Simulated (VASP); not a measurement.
## Cu2O (Cuprite) with PBEsol: from relaxation to properties

Aim: relax Cu2O (Cuprite) with PBEsol, compute its properties on that cell and hold them against experiment. The steps: full relaxation (PBEsol), second relaxation, density, ELF and potential (PBEsol), band structure (PBEsol), density of states (PBEsol), zone-centre phonons (PBEsol), independent-particle dielectric function (PBEsol), core-level energies (PBEsol), bands along the symmetry lines (HSE06), bands along the symmetry lines (TB-mBJ) and self-consistent run (PBEsol), changed input. The start is a cell from a database of measured crystal structures.

Calculated with VASP 6.6.1; PBEsol; plane waves and PAW (Cu, O), in the first sound run; inputs show where later runs differ.

**What experiment says.**

For Cu2O, cuprite, simple cubic (powder, 293 K), “Phonons, Nature of Bonding and Their Relation to Anomalous Thermal Expansion Behavior of M2O (M=Au, Ag, Cu)” (2013, arxiv:1311.4701) quotes earlier work: lattice constant a (cubic lattice parameter) 4.268 Å [room-temperature value, includes thermal expansion effects].

For Cu2O, cuprite (literature value for bulk), “Importance of surface oxygen vacancies for ultrafast hot carrier relaxation and transport in Cu2O” (2021, arxiv:2103.03167) quotes earlier work: band gap (direct band gap, experimental column) 2.17 eV.

The database entry behind the starting cell differs from later determinations by our own check (0.1 to 0.3 % short, probably kX units), so it need not match the best structure at ambient conditions.

## 1. Starting point

Before any relaxation, the start is as follows. It takes space group Pn-3m (No. 224, cubic). The conventional cell has a = 4.260 Å, b = 4.260 Å, c = 4.260 Å, α = 90.00°, β = 90.00°, γ = 90.00°. Cu has 2 O at 1.84 Å nearest. Nearest to O lie 4 Cu at 1.84 Å. Farther neighbours and most contacts between anions are not listed.

As a file:

```cif
data_structure
_symmetry_space_group_name_H-M 'P 1'
_symmetry_Int_Tables_number 1
_cell_length_a 4.2600
_cell_length_b 4.2600
_cell_length_c 4.2600
_cell_angle_alpha 90.000
_cell_angle_beta 90.000
_cell_angle_gamma 90.000
_cell_volume 77.31
loop_
_atom_site_label
_atom_site_type_symbol
_atom_site_fract_x
_atom_site_fract_y
_atom_site_fract_z
_atom_site_occupancy
Cu1 Cu 0.25000 0.25000 0.25000 1
Cu2 Cu 0.25000 0.75000 0.75000 1
Cu3 Cu 0.75000 0.75000 0.25000 1
Cu4 Cu 0.75000 0.25000 0.75000 1
O5 O 0.00000 0.00000 0.00000 1
O6 O 0.50000 0.50000 0.50000 1
```

## 2. Full relaxation (PBEsol)

Properties are meant for the cell that this level of theory prefers, so cell and atoms are relaxed first (ISIF = 3) until forces and stress are small; EDIFFG sets the threshold. PBEsol restores the gradient expansion of exchange and is tuned for the cells of solids.

Contents of INCAR:

```
SYSTEM = Cu2O
PREC = Accurate
ENCUT = 520
EDIFF = 1E-06
NELM = 100
ISMEAR = 0
SIGMA = 0.05
LREAL = .FALSE.
ALGO = Normal
GGA = PS
NBANDS = 34
LASPH = .TRUE.
LORBIT = 11
LWAVE = .FALSE.
LCHARG = .FALSE.
KPAR = 4
IBRION = 2
NSW = 60
ISIF = 3
EDIFFG = -0.01
```

Contents of POSCAR:

```
Cu2O
1.0
    4.2600000000      0.0000000000      0.0000000000
    0.0000000000      4.2600000000      0.0000000000
    0.0000000000      0.0000000000      4.2600000000
Cu O
4 2
Direct
    0.2500000000      0.2500000000      0.2500000000
    0.2500000000      0.7500000000      0.7500000000
    0.7500000000      0.7500000000      0.2500000000
    0.7500000000      0.2500000000      0.7500000000
    0.0000000000      0.0000000000      0.0000000000
    0.5000000000      0.5000000000      0.5000000000
```

Contents of KPOINTS:

```
Automatic mesh
0
Gamma
6 6 6
0 0 0
```

The projector-augmented-wave data sets are Cu and O (PBE family, release 64).

Command:

```sh
$ mpirun -np 4 vasp_std
```

What it wrote:

```text
[banner, memory and clock lines left out]
running    4 mpi-ranks, on    1 nodes
 distrk:  each k-point on    1 cores,    4 groups
 distr:  one band on    1 cores,    1 groups

 POSCAR found type information on POSCAR CuO
 POSCAR found :  2 types and       6 ions
|                                                                             |
|               ----> ADVICE to this user running VASP <----                  |
|                                                                             |
|     You enforced a specific xc type in the INCAR file but a different       |
|     [... a line on the potential file left out ...]
|     I HOPE YOU KNOW WHAT YOU ARE DOING!                                     |
|                                                                             |

 LDA part: xc-table for (Slater+PW92), standard interpolation
 POSCAR, INCAR and KPOINTS ok, starting setup
 FFT: planning ... GRIDC
 FFT: planning ... GRID_SOFT
 FFT: planning ... GRID
 WAVECAR not read
 entering main loop
       N       E                     dE             d eps       ncg     rms          rms(c)
DAV:   1     0.536203351515E+03    0.53620E+03   -0.25558E+04  1360   0.259E+03
DAV:   2     0.596403137082E+02   -0.47656E+03   -0.46160E+03  1370   0.479E+02
DAV:   3    -0.298263852663E+02   -0.89467E+02   -0.86138E+02  1876   0.229E+02
DAV:   4    -0.361625253823E+02   -0.63361E+01   -0.62288E+01  2084   0.682E+01
DAV:   5    -0.362332467713E+02   -0.70721E-01   -0.70632E-01  1922   0.894E+00    0.193E+01
DAV:   6    -0.338662194083E+02    0.23670E+01   -0.70207E+01  1754   0.158E+02    0.135E+01
DAV:   7    -0.298834801565E+02    0.39827E+01   -0.16616E+01  1776   0.101E+02    0.329E+00
DAV:   8    -0.299949720070E+02   -0.11149E+00   -0.22042E+00  1848   0.964E+00    0.158E+00
DAV:   9    -0.299691116432E+02    0.25860E-01   -0.13931E-01  1914   0.490E+00    0.886E-01
DAV:  10    -0.299567709460E+02    0.12341E-01   -0.70419E-02  1884   0.491E+00    0.277E-01
DAV:  11    -0.299554577094E+02    0.13132E-02   -0.70787E-03  2080   0.109E+00    0.500E-02
DAV:  12    -0.299554534334E+02    0.42759E-05   -0.71508E-04  1676   0.270E-01    0.316E-02
DAV:  13    -0.299554503919E+02    0.30416E-05   -0.22043E-04  1800   0.229E-01    0.153E-02
DAV:  14    -0.299554468643E+02    0.35276E-05   -0.22095E-05  1808   0.102E-01    0.434E-03
DAV:  15    -0.299554466360E+02    0.22822E-06   -0.68655E-07   792   0.154E-02
   1 F= -.29955447E+02 E0= -.29955447E+02  d E =-.299554E+02
 curvature:   0.00 expect dE= 0.000E+00 dE for cont linesearch  0.000E+00
 trial: gam= 0.00000 g(F)=  0.538E-56 g(S)=  0.351E-01 ort = 0.000E+00 (trialstep = 0.100E+01)
 search vector abs. value=  0.351E-01
 bond charge predicted
       N       E                     dE             d eps       ncg     rms          rms(c)
DAV:   1    -0.309148800948E+02   -0.95943E+00   -0.14400E+01  1588   0.615E+01    0.813E+00
DAV:   2    -0.304059845516E+02    0.50890E+00   -0.97547E+00  1568   0.590E+01    0.393E+00
DAV:   3    -0.299854947631E+02    0.42049E+00   -0.19256E+00  1570   0.313E+01    0.115E+00
DAV:   4    -0.299730468523E+02    0.12448E-01   -0.67109E-02  1992   0.244E+00    0.695E-01
DAV:   5    -0.299692708303E+02    0.37760E-02   -0.41829E-02  2170   0.361E+00    0.490E-01
DAV:   6    -0.299642783464E+02    0.49925E-02   -0.16633E-02  2074   0.194E+00    0.106E-01
DAV:   7    -0.299642914230E+02   -0.13077E-04   -0.22889E-03  1834   0.312E-01    0.249E-02
DAV:   8    -0.299642912658E+02    0.15721E-06   -0.14369E-04  1920   0.817E-02    0.139E-02
DAV:   9    -0.299642875192E+02    0.37466E-05   -0.12984E-05  1534   0.407E-02    0.359E-03
DAV:  10    -0.299642875860E+02   -0.66873E-07   -0.23209E-06  1042   0.120E-02
   2 F= -.29964288E+02 E0= -.29964288E+02  d E =-.884095E-02
 trial-energy change:   -0.008841  1 .order   -0.009218   -0.035096    0.016660
 step:   0.6684(harm=  0.6781)  dis= 0.00000  next Energy=   -29.967063 (dE=-0.116E-01)
 bond charge predicted
       N       E                     dE             d eps       ncg     rms          rms(c)
DAV:   1    -0.300685565518E+02   -0.10427E+00   -0.16059E+00  1564   0.213E+01    0.258E+00
DAV:   2    -0.300047675486E+02    0.63789E-01   -0.94601E-01  1576   0.181E+01    0.113E+00
DAV:   3    -0.299704646444E+02    0.34303E-01   -0.18009E-01  1604   0.910E+00    0.438E-01
DAV:   4    -0.299682083375E+02    0.22563E-02   -0.39182E-03  2006   0.109E+00    0.229E-01
DAV:   5    -0.299673445093E+02    0.86383E-03   -0.19541E-03  2262   0.858E-01    0.891E-02
DAV:   6    -0.299671897816E+02    0.15473E-03   -0.72224E-04  2110   0.328E-01    0.153E-02
DAV:   7    -0.299671942976E+02   -0.45159E-05   -0.66543E-05  1626   0.519E-02    0.693E-03
DAV:   8    -0.299671951981E+02   -0.90057E-06   -0.20391E-06  1022   0.175E-02
   3 F= -.29967195E+02 E0= -.29967195E+02  d E =-.117486E-01
 curvature:  -0.34 expect dE=-0.350E-05 dE for cont linesearch -0.350E-05
 trial: gam= 0.00000 g(F)=  0.841E-56 g(S)=  0.103E-04 ort =-0.603E-03 (trialstep = 0.934E+00)
 search vector abs. value=  0.103E-04
 reached required accuracy - stopping structural energy minimisation
```

It took 37 s on 4 MPI ranks of AMD EPYC 7R43, shared host; peak memory 0.7 GiB.

The logs omit lines about the potential files and the build; timing stands in the text.

From OUTCAR (step 2):

```text
ion  position               nearest neighbor table
   1  0.250  0.250  0.250-   5 1.84   6 1.84
   2  0.250  0.750  0.750-   5 1.84   6 1.84
   3  0.750  0.750  0.250-   5 1.84   6 1.84
   4  0.750  0.250  0.750-   5 1.84   6 1.84
   5  0.000  0.000  0.000-   1 1.84   2 1.84   3 1.84   4 1.84
   6  0.500  0.500  0.500-   1 1.84   2 1.84   3 1.84   4 1.84

  LATTYP: Found a simple cubic cell.
 ALAT       =     4.2600000000

 Subroutine GETGRP returns: Found 48 space group operations
 (whereof 24 operations were pure point group operations)

The static configuration has the point symmetry T_d .
 The point group associated with its full space group is O_h .

 Found     20 irreducible k-points:

   k-points           NKPTS =     20   k-points in BZ     NKDIM =     20   number of bands    NBANDS=     34

   dimension x,y,z NGX =    32 NGY =   32 NGZ =   32
   dimension x,y,z NGXF=    64 NGYF=   64 NGZF=   64

   ENCUT  =  520.0 eV  38.22 Ry    6.18 a.u.   7.92  7.92  7.92*2*pi/ulx,y,z

   NELECT =      56.0000    total number of electrons

 k-points in reciprocal lattice and weights: Automatic mesh
   0.00000000  0.00000000  0.00000000       0.005
   0.16666667  0.00000000  0.00000000       0.028
   0.33333333  0.00000000  0.00000000       0.028
   0.50000000  0.00000000  0.00000000       0.014
   0.16666667  0.16666667  0.00000000       0.056
   0.33333333  0.16666667  0.00000000       0.111
   0.50000000  0.16666667  0.00000000       0.056
   0.33333333  0.33333333  0.00000000       0.056
   0.50000000  0.33333333  0.00000000       0.056
[...]
0.50000000  0.50000000  0.33333333       0.028
   0.50000000  0.50000000  0.50000000       0.005

 average (electrostatic) potential at core
       1 -65.7625       2 -65.7625       3 -65.7625       4 -65.7625       5 -71.8848
       6 -71.8848

 E-fermi :   5.0472

 k-point     1 :       0.0000    0.0000    0.0000
  band No.  band energies     occupation
    ...
     24       3.2160      2.00000
     25       3.2160      2.00000
     26       4.8285      2.00000
     27       4.8285      2.00000
     28       4.8285      2.00000
     29       5.3781      0.00000
     30       5.9426      0.00000
     31       5.9426      0.00000
     32      12.8501      0.00000
     33      12.8501      0.00000
    ...

 k-point     2 :       0.1667    0.0000    0.0000
  band No.  band energies     occupation
    ...
     24       3.1929      2.00000
     25       3.1929      2.00000
     26       3.9141      2.00000
     27       4.7576      2.00000
     28       4.7576      2.00000
     29       5.6216      0.00000
     30       6.3943      0.00000
     31       6.9229      0.00000
     32      12.3550      0.00000
     33      12.7135      0.00000
    ...

 k-point     3 :       0.3333    0.0000    0.0000
  band No.  band energies     occupation
    ...
     24       3.1148      2.00000
     25       3.3835      2.00000
     26       3.3835      2.00000
     27       4.5665      2.00000
     28       4.5665      2.00000
     29       6.2822      0.00000
     30       7.4998      0.00000
     31       7.5805      0.00000
     32      10.8147      0.00000
     33      12.4464      0.00000
    ...

  Total        0.0207085      0.0207085      0.0207085      0.0000000      0.0000000      0.0000000
  in kB        0.4376266      0.4376266      0.4376266      0.0000000      0.0000000      0.0000000
  external PRESSURE =       0.4376266 kB  Pullay stress =       0.0000000 kB

  energy-cutoff  :      520.00
  volume of cell :       75.81
      direct lattice vectors                 reciprocal lattice vectors
     4.232383690 -0.000000000  0.000000000     0.236273475  0.000000000 -0.000000000
    -0.000000000  4.232383690 -0.000000000     0.000000000  0.236273475  0.000000000
     0.000000000 -0.000000000  4.232383690    -0.000000000  0.000000000  0.236273475

 POSITION                                       TOTAL-FORCE (eV/Angst)
 -----------------------------------------------------------------------------------
      1.05810      1.05810      1.05810         0.000000     -0.000000      0.000000
      1.05810      3.17429      3.17429        -0.000000      0.000000     -0.000000
      3.17429      3.17429      1.05810         0.000000     -0.000000      0.000000
      3.17429      1.05810      3.17429        -0.000000      0.000000      0.000000
     -0.00000      0.00000     -0.00000        -0.000000      0.000000     -0.000000
      2.11619      2.11619      2.11619        -0.000000      0.000000     -0.000000
 -----------------------------------------------------------------------------------
    total drift:                               -0.000000      0.000000      0.000000

  FREE ENERGIE OF THE ION-ELECTRON SYSTEM (eV)
  ---------------------------------------------------
  free  energy   TOTEN  =       -29.9671951981 eV

  energy  without entropy=      -29.9671951981  energy(sigma->0) =      -29.96719520

 reached required accuracy - stopping structural energy minimisation

 total charge
# of ion       s       p       d       tot
------------------------------------------
    1        0.435   0.344   9.223  10.003
    2        0.435   0.344   9.223  10.003
    3        0.435   0.344   9.223  10.003
    4        0.435   0.344   9.223  10.003
    5        1.538   3.478   0.000   5.016
    6        1.538   3.478   0.000   5.016
--------------------------------------------------
tot          4.817   8.333  36.894  50.043

[... 3 further parts left out ...]
```

The gap is read on the k-mesh alone, so it is an upper bound where the band edges lie off the mesh. The PAW data sets were made with PBE, which is usual practice but a small mismatch for other functionals. The run keeps the 48 symmetry operations of its start, so it cannot find a distortion of lower symmetry.

Step by step:

```tsv
step	energy less that of the first step (eV)	largest force (eV/Å)	pressure (GPa)	volume (Å³)
1	0.0000	0.0000	-2.50	77.31
2	-0.0088	0.0000	1.22	75.08
3	-0.0117	0.0000	0.04	75.82
```

```tsv
conventional cell, symmetrised	before	after	change
a (Å)	4.260	4.232	-0.6 %
b (Å)	4.260	4.232	-0.6 %
c (Å)	4.260	4.232	-0.6 %
volume (Å³/atom)	12.88	12.64	-1.9 %
```

The relaxed structure:

```xyz
6
Lattice="4.2324 0.0000 0.0000 0.0000 4.2324 0.0000 0.0000 0.0000 4.2324" Properties=species:S:1:pos:R:3 pbc="T T T"
Cu    1.0581    1.0581    1.0581
Cu    1.0581    3.1743    3.1743
Cu    3.1743    3.1743    1.0581
Cu    3.1743    1.0581    3.1743
O     0.0000    0.0000    0.0000
O     2.1162    2.1162    2.1162
```

Numbers from this step:

```
electrons                       : 56
bands                           : 34
irreducible k-points            : 20
symmetry operations             : 48
free energy (TOTEN)             : -29.97 eV
Fermi energy                    : 5.047 eV
pressure                        : 0.04376 GPa
metallic                        : no
valence top at k                : 0, 0, 0
conduction bottom at k          : 0, 0, 0
least direct gap at k           : 0, 0, 0
SCF cycles over all ionic steps : 33
gap on the k-mesh               : 0.5496 eV
least direct gap on the k-mesh  : 0.5496 eV
```

It ends with forces that vanish by symmetry and a pressure of 0.04 GPa. The volume lies -1.9 % from that of the database's start, which holds the thermal and zero-point expansion of its experiment.

(Continued in part 2 of 7.)

[Lines on the potential files, build, host, timing and source positions are cut from VASP's logs without a mark.]

[Logs are printed without paths, hosts, clocks, repeated set-up lines and the standing remarks that a program may print on its own settings, such as how far it seeks lower states.]

[Hosts, paths, dates, database ids (printed as entryN), source tags and the programs' standing remarks are cut or masked in the printed files.]

[A measured line is paired with the nearest computed mode of its activity, which favours agreement.]

[In band tables of VASP the shares of atoms and orbitals are scaled to a sum of 1 inside the atoms' spheres.]
